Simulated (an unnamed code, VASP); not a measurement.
# Zn2SeS: VASP beside the unnamed code

Wanted: the spread between two codes on one cell, functional and k mesh. The cell is taken from a series of runs on this material, whose earlier steps may have relaxed, scaled, displaced or heated it; both programs get it as it stands.

Main program and level: unnamed code; plane waves, with VASP 6.6.1 beside it; PBEsol with D4.

### Step 1. Starting point

It takes space group P-4m2 (No. 115, tetragonal). Conventional cell: a = 3.861 Å, b = 3.861 Å, c = 5.460 Å, α = 90.00°, β = 90.00°, γ = 90.00°. Nearest to Zn lie 2 S at 2.32 Å and 2 Se at 2.41 Å. Nearest to Se lie 4 Zn at 2.41 Å. Nearest to S lie 4 Zn at 2.32 Å. Farther neighbours and most contacts between anions are not listed.

### Step 2. The unnamed code: zone-centre phonons, PBEsol with D4

The unnamed code runs on its default PAW (the set named soft_2) files.

Second derivatives magnify differences that forces hide, and they need a tight electronic threshold.

input.yaml

```yaml
crystal:
  lattice:
    - [3.8613663361, 0.0, 0.0]
    - [0.0, 3.8613663361, 0.0]
    - [0.0, 0.0, 5.4597651621]
  atoms:
    - { symbol: Zn, position: [0.5, 0.0, 0.7635396844] }
    - { symbol: Zn, position: [0.0, 0.5, 0.2364603156] }
    - { symbol: Se, position: [0.0, 0.0, 0.5] }
    - { symbol: S, position: [0.5, 0.5, 0.0] }
total_charge: 0.4
kpoints:
  mp_grid: { grid: [10, 10, 6] }
hamiltonian:
  xc: pbesol
  dispersion: d4
scf:
  occupations: { method: fermi_dirac, width: 0.05 }
  n_extra_bands: 10
output:
  eigenvalues: true
phonons:
  method: dfpt
```

Run with:

```bash
$ dft run input.yaml --threads 4 --pin off --max-ram 8192MiB --backend cpu --events-out ev --progress --plain --runs-dir out
```

Numbers of over 12 decimals in the logs are rounded to 6 here.

The program printed:

```text
scf.n_extra_bands = 10 over 23 filled bands (N_el = 45.6): the run solves 33 bands
zone centre: on kpoints.mp_grid the ground state, and the responses unless they are solved on pairs of k-points, stand on 144 of the mesh's 600 k-points, reduced under 4 symmetry operations, with k and −k counted as one. Each operation leaves every solved displacement unchanged or reverses it
Engine: dft, aarch64-unknown-linux-gnu
Pseudopotentials: kind: paw
Pseudopotential: Zn, paw, valence charge 12, recommended cutoff 420 eV (normal), Zn.paw
Pseudopotential: Se, paw, valence charge 16, recommended cutoff 420 eV (normal), Se.paw
Pseudopotential: S, paw, valence charge 6, recommended cutoff 420 eV (normal), S.paw
Functional definition: PBEsol
  exchange = pbesol_x
  correlation = pbesol_c
Crystal: 4 atoms, lattice volume = 81.406 Å³
Basis set: ecut = 420 eV, 1611 PW (Γ), exchange–correlation on 54×54×80 points (8 copies of the dense FFT grid, shifted against one another)
Bands: 33, of which v1, the nominal top of the filled ones, is band 23 counted from 1 (22 counted from 0)
Symmetry: 8 space group operations
k-points: 144 of 600 (irreducible under 4 space group operations, time reversal used)
Non-local potential: Zn, projectors of the file, l = 0: 2, l = 1: 2, l = 2: 3, l = 3: 1
Non-local potential: Se, projectors of the file, l = 0: 2, l = 1: 2, l = 2: 3, l = 3: 1
Non-local potential: S, projectors of the file, l = 0: 2, l = 1: 2, l = 2: 2
PAW form: soft (Blöchl's): semilocal exchange-correlation on the pseudo side does not see the compensation charge
PAW frozen core: Zn, regenerated for the run's functional, and the local potential with it (the file was generated under x = pbe(κ = 0.804, μ = 0.219515), c = pbe(β = 0.066725))
PAW frozen core: Se, regenerated for the run's functional, and the local potential with it (the file was generated under x = pbe(κ = 0.804, μ = 0.219515), c = pbe(β = 0.066725))
PAW frozen core: S, regenerated for the run's functional, and the local potential with it (the file was generated under x = pbe(κ = 0.804, μ = 0.219515), c = pbe(β = 0.066725))
PAW one-centre angular grid: Zn, 590 points (default); XC on 64 Gauss nodes
PAW one-centre angular grid: Se, 590 points (default); XC on 64 Gauss nodes
PAW one-centre angular grid: S, 110 points (default); XC on 64 Gauss nodes
Initial density: superposition of atomic densities (neutral atoms scaled as one to the charged cell's electrons: chi_scale 0, normalization atom), corrected by the library's trained network
Initial wavefunctions: pseudopotential atomic-orbital guess
Functional: x = pbesol(κ = 0.804, μ = 0.123457), c = pbesol(β = 0.046)
SCF iter   1: F=—  HF=-12877.475839 eV  |F-HF|=—  |Δ(HF+E_count)|=         —  Δρ=3.47e-2  dr2=8.14e-1  ethr=1.77e-3  ⟨swp⟩=6.2  Hψ=22815  notcnv=0  defer=89
preconditioner: auto → LDOS  [metal: Δε(μ)=0.058 eV  Ē_g=13.680 eV  σ=0.050 eV  W_gap=0.26  n_scr=20 (ndim 8)  ℏωp=24.6 eV  f_vac=0.059  D(μ)=1.28/eV (n_scr^D=6)  β→1.0]
SCF iter   2: F=—  HF=-12877.361578 eV  |F-HF|=—  |Δ(HF+E_count)|=   1.14e-1  Δρ=3.14e-2  dr2=4.32e-1  ethr=1.77e-3  ⟨swp⟩=2.9  Hψ=9799  notcnv=0  defer=496
SCF iter   3: F=—  HF=-12877.185378 eV  |F-HF|=—  |Δ(HF+E_count)|=   1.76e-1  Δρ=6.47e-3  dr2=2.76e-2  ethr=9.47e-4  ⟨swp⟩=2.0  Hψ=9153  notcnv=0  defer=496
SCF iter   4: F=—  HF=-12877.173245 eV  |F-HF|=—  |Δ(HF+E_count)|=   1.21e-2  Δρ=1.06e-3  dr2=1.95e-3  ethr=6.05e-5  ⟨swp⟩=2.0  Hψ=8686  notcnv=0  defer=496
SCF iter   5: F=—  HF=-12877.172994 eV  |F-HF|=—  |Δ(HF+E_count)|=   2.51e-4  Δρ=5.41e-4  dr2=2.86e-4  ethr=4.28e-6  ⟨swp⟩=1.7  Hψ=5238  notcnv=0  defer=496
SCF iter   6: F=—  HF=-12877.172917 eV  |F-HF|=—  |Δ(HF+E_count)|=   7.70e-5  Δρ=1.48e-4  dr2=2.50e-5  ethr=6.27e-7  ⟨swp⟩=2.3  Hψ=7177  notcnv=0  defer=496
SCF iter   7: F=—  HF=-12877.172909 eV  |F-HF|=—  |Δ(HF+E_count)|=   7.99e-6  Δρ=2.27e-5  dr2=1.79e-7  ethr=5.48e-8  ⟨swp⟩=2.0  Hψ=7543  notcnv=0  defer=496
SCF iter   8: F=—  HF=-12877.172907 eV  |F-HF|=—  |Δ(HF+E_count)|=   1.26e-6  Δρ=4.50e-6  dr2=1.44e-8  ethr=3.92e-10  ⟨swp⟩=2.0  Hψ=7565  notcnv=0  defer=496
SCF iter   9: F=—  HF=-12877.172907 eV  |F-HF|=—  |Δ(HF+E_count)|=   1.34e-9  Δρ=1.28e-6  dr2=9.99e-10  ethr=3.16e-11  ⟨swp⟩=2.9  Hψ=7561  notcnv=0  defer=496
SCF iter  10: F=—  HF=-12877.172907 eV  |F-HF|=—  |Δ(HF+E_count)|=  1.20e-10  Δρ=2.00e-7  dr2=1.60e-11  ethr=2.19e-12  ⟨swp⟩=2.0  Hψ=6361  notcnv=0  defer=496
SCF iter  11: F=-12877.172907 eV  HF=-12877.172907 eV  |F-HF|=1.82e-12  |Δ(HF+E_count)|=  7.28e-12  Δρ=2.38e-8  dr2=1.21e-13  ethr=1.00e-12  ⟨swp⟩=11.0  Hψ=26339  notcnv=0
SCF 1 converged in 11 iterations: F = -12877.172907 eV  dr2 = 1.21e-13
  greatest PAW one-centre occupation: 1.000 electrons in one spin orbital (limit 2), on the Se atom at site 2 (counted from 0), in its partial waves of l = 2
DFPT response loops at Γ: preconditioner auto → Kerker (q_TF=auto, 2.477 Å⁻¹) (partly filled bands, converged f_vac=0.058); β = 1.00, the filter's whole step (`scf.mixing.beta` (0.50) is not read by the response loops under this deck's `scf.mixing.preconditioner`; to damp them name `kerker` or `kerker_dos`, under which they read `scf.mixing.beta`, and type it under 1.00, their step now; both keys bind the ground state too); Broyden in place of MSR1
SCF converged after 11 iterations
Free energy (F): -12877.172907 eV
Harris-Foulkes:  -12877.172907 eV  (|F-HF|=1.82e-12)
Internal energy: -12877.160396 eV  (E = F + TS)
E sigma→0 (E₀):  -12877.166652 eV
Entropy (-TS):   -0.012512 eV (-3.128 meV/atom)
Fermi energy:    6.238703 eV
--- Per-component energies (eV) ---
  E_band       = -372.433017
  E_kinetic    = 483.751198
  E_local      = -6501.465907  (includes V_loc(G=0)·N_el)
  E_nonlocal   = 664.166369
  E_hartree    = 2921.992267
  E_xc         = -467.485454
  E_vxc        = -286.227576  (∫ρ·V_xc dr)
  E_paw        = -6032.126085  (= ΣΔE_a)
  E_vpaw       = -576.640315  (= ΣTr[D̂ρ^β])
  E_aug_tail   = -0.001306  (compensation charges beyond the density's cutoff)
  E_ewald      = -3947.924479
  E_disp       = -0.732109  (pairwise vdW)
  E_core_change = 2.665110  (= ΣΔE_core)
  E_smearing   = -0.012512  (= −TS)
  E_closure    = -0.000000  (closes the sum)
  E_deformation_potential = 5.084492  (in the stress; not in F)
  Σ components = -12877.172907   (vs F -12877.172907, Δ=0.00e0)
--- Band table (eV; the first three rows and the last of 144) ---
  k-point 0: bands = [... 19 lower, 4.3126, 6.6679, 6.7171, 6.7171, 8.4936, 9.8587, 10.4460, 12.8123, ... 6 higher]
  k-point 1: bands = [... 19 lower, 4.4336, 6.0060, 6.5136, 6.5136, 9.2001, 10.0040, 10.5807, 12.4597, ... 6 higher]
  k-point 2: bands = [... 19 lower, 4.7591, 4.9442, 6.0387, 6.0387, 10.1561, 10.5516, 10.8866, 11.7269, ... 6 higher]
  k-point 143: bands = [... 19 lower, 3.7189, 3.8050, 3.8050, 3.8883, 12.2354, 12.3429, 12.6306, 12.6306, ... 6 higher]
--- Phonons (Γ-DFPT): 7 representative perturbations + reference, on 144 of 600 k-points (Σ response iterations 23) ---
  k mesh reduced under 4 symmetry operations, with k and −k counted as one. Each operation leaves every solved displacement unchanged or reverses it
  ASR residual: 8.797e-5 → 0.000e0 eV/Å²; symmetrization residual: 6.722e-6 eV/Å²
  pairwise dispersion correction: d4 (s6 = 1.0, s8 = 1.71885698, s9 = 1.0, a1 = 0.47901421, a2_bohr = 5.96771589), with the weights of each atom's references fixed at the reference crystal's, and the forces and stress that the weights' published response gives there kept as a pressure on the atom's counted neighbours (hamiltonian.dispersion)
  ASR residual per site (eV/Å²): 8.80e-5 8.80e-5 3.95e-5 3.29e-5
  Γ frequencies (cm⁻¹): 0.00 0.00 0.00 77.65 77.65 196.00 209.75 217.20 217.20 286.19 292.86 292.86
  non-analytic LO–TO correction: not included (Born effective charges unavailable; polar crystals: no LO–TO splitting at Γ)
```

The job ended after 2.2 min (4 threads of Arm Neoverse N1, shared host; peak memory 1.5 GiB).

(Part 1 of 2 ends here.)

[Lines on the potential files, build, host, timing and source positions are cut from VASP's logs without a mark.]

[Logs are printed without paths, hosts, clocks, repeated set-up lines and the standing remarks that a program may print on its own settings, such as how far it seeks lower states.]

[Hosts, paths, dates, database ids (printed as entryN), source tags and the programs' standing remarks are cut or masked in the printed files.]

[VASP runs that did not converge can be left out without a line of their own.]
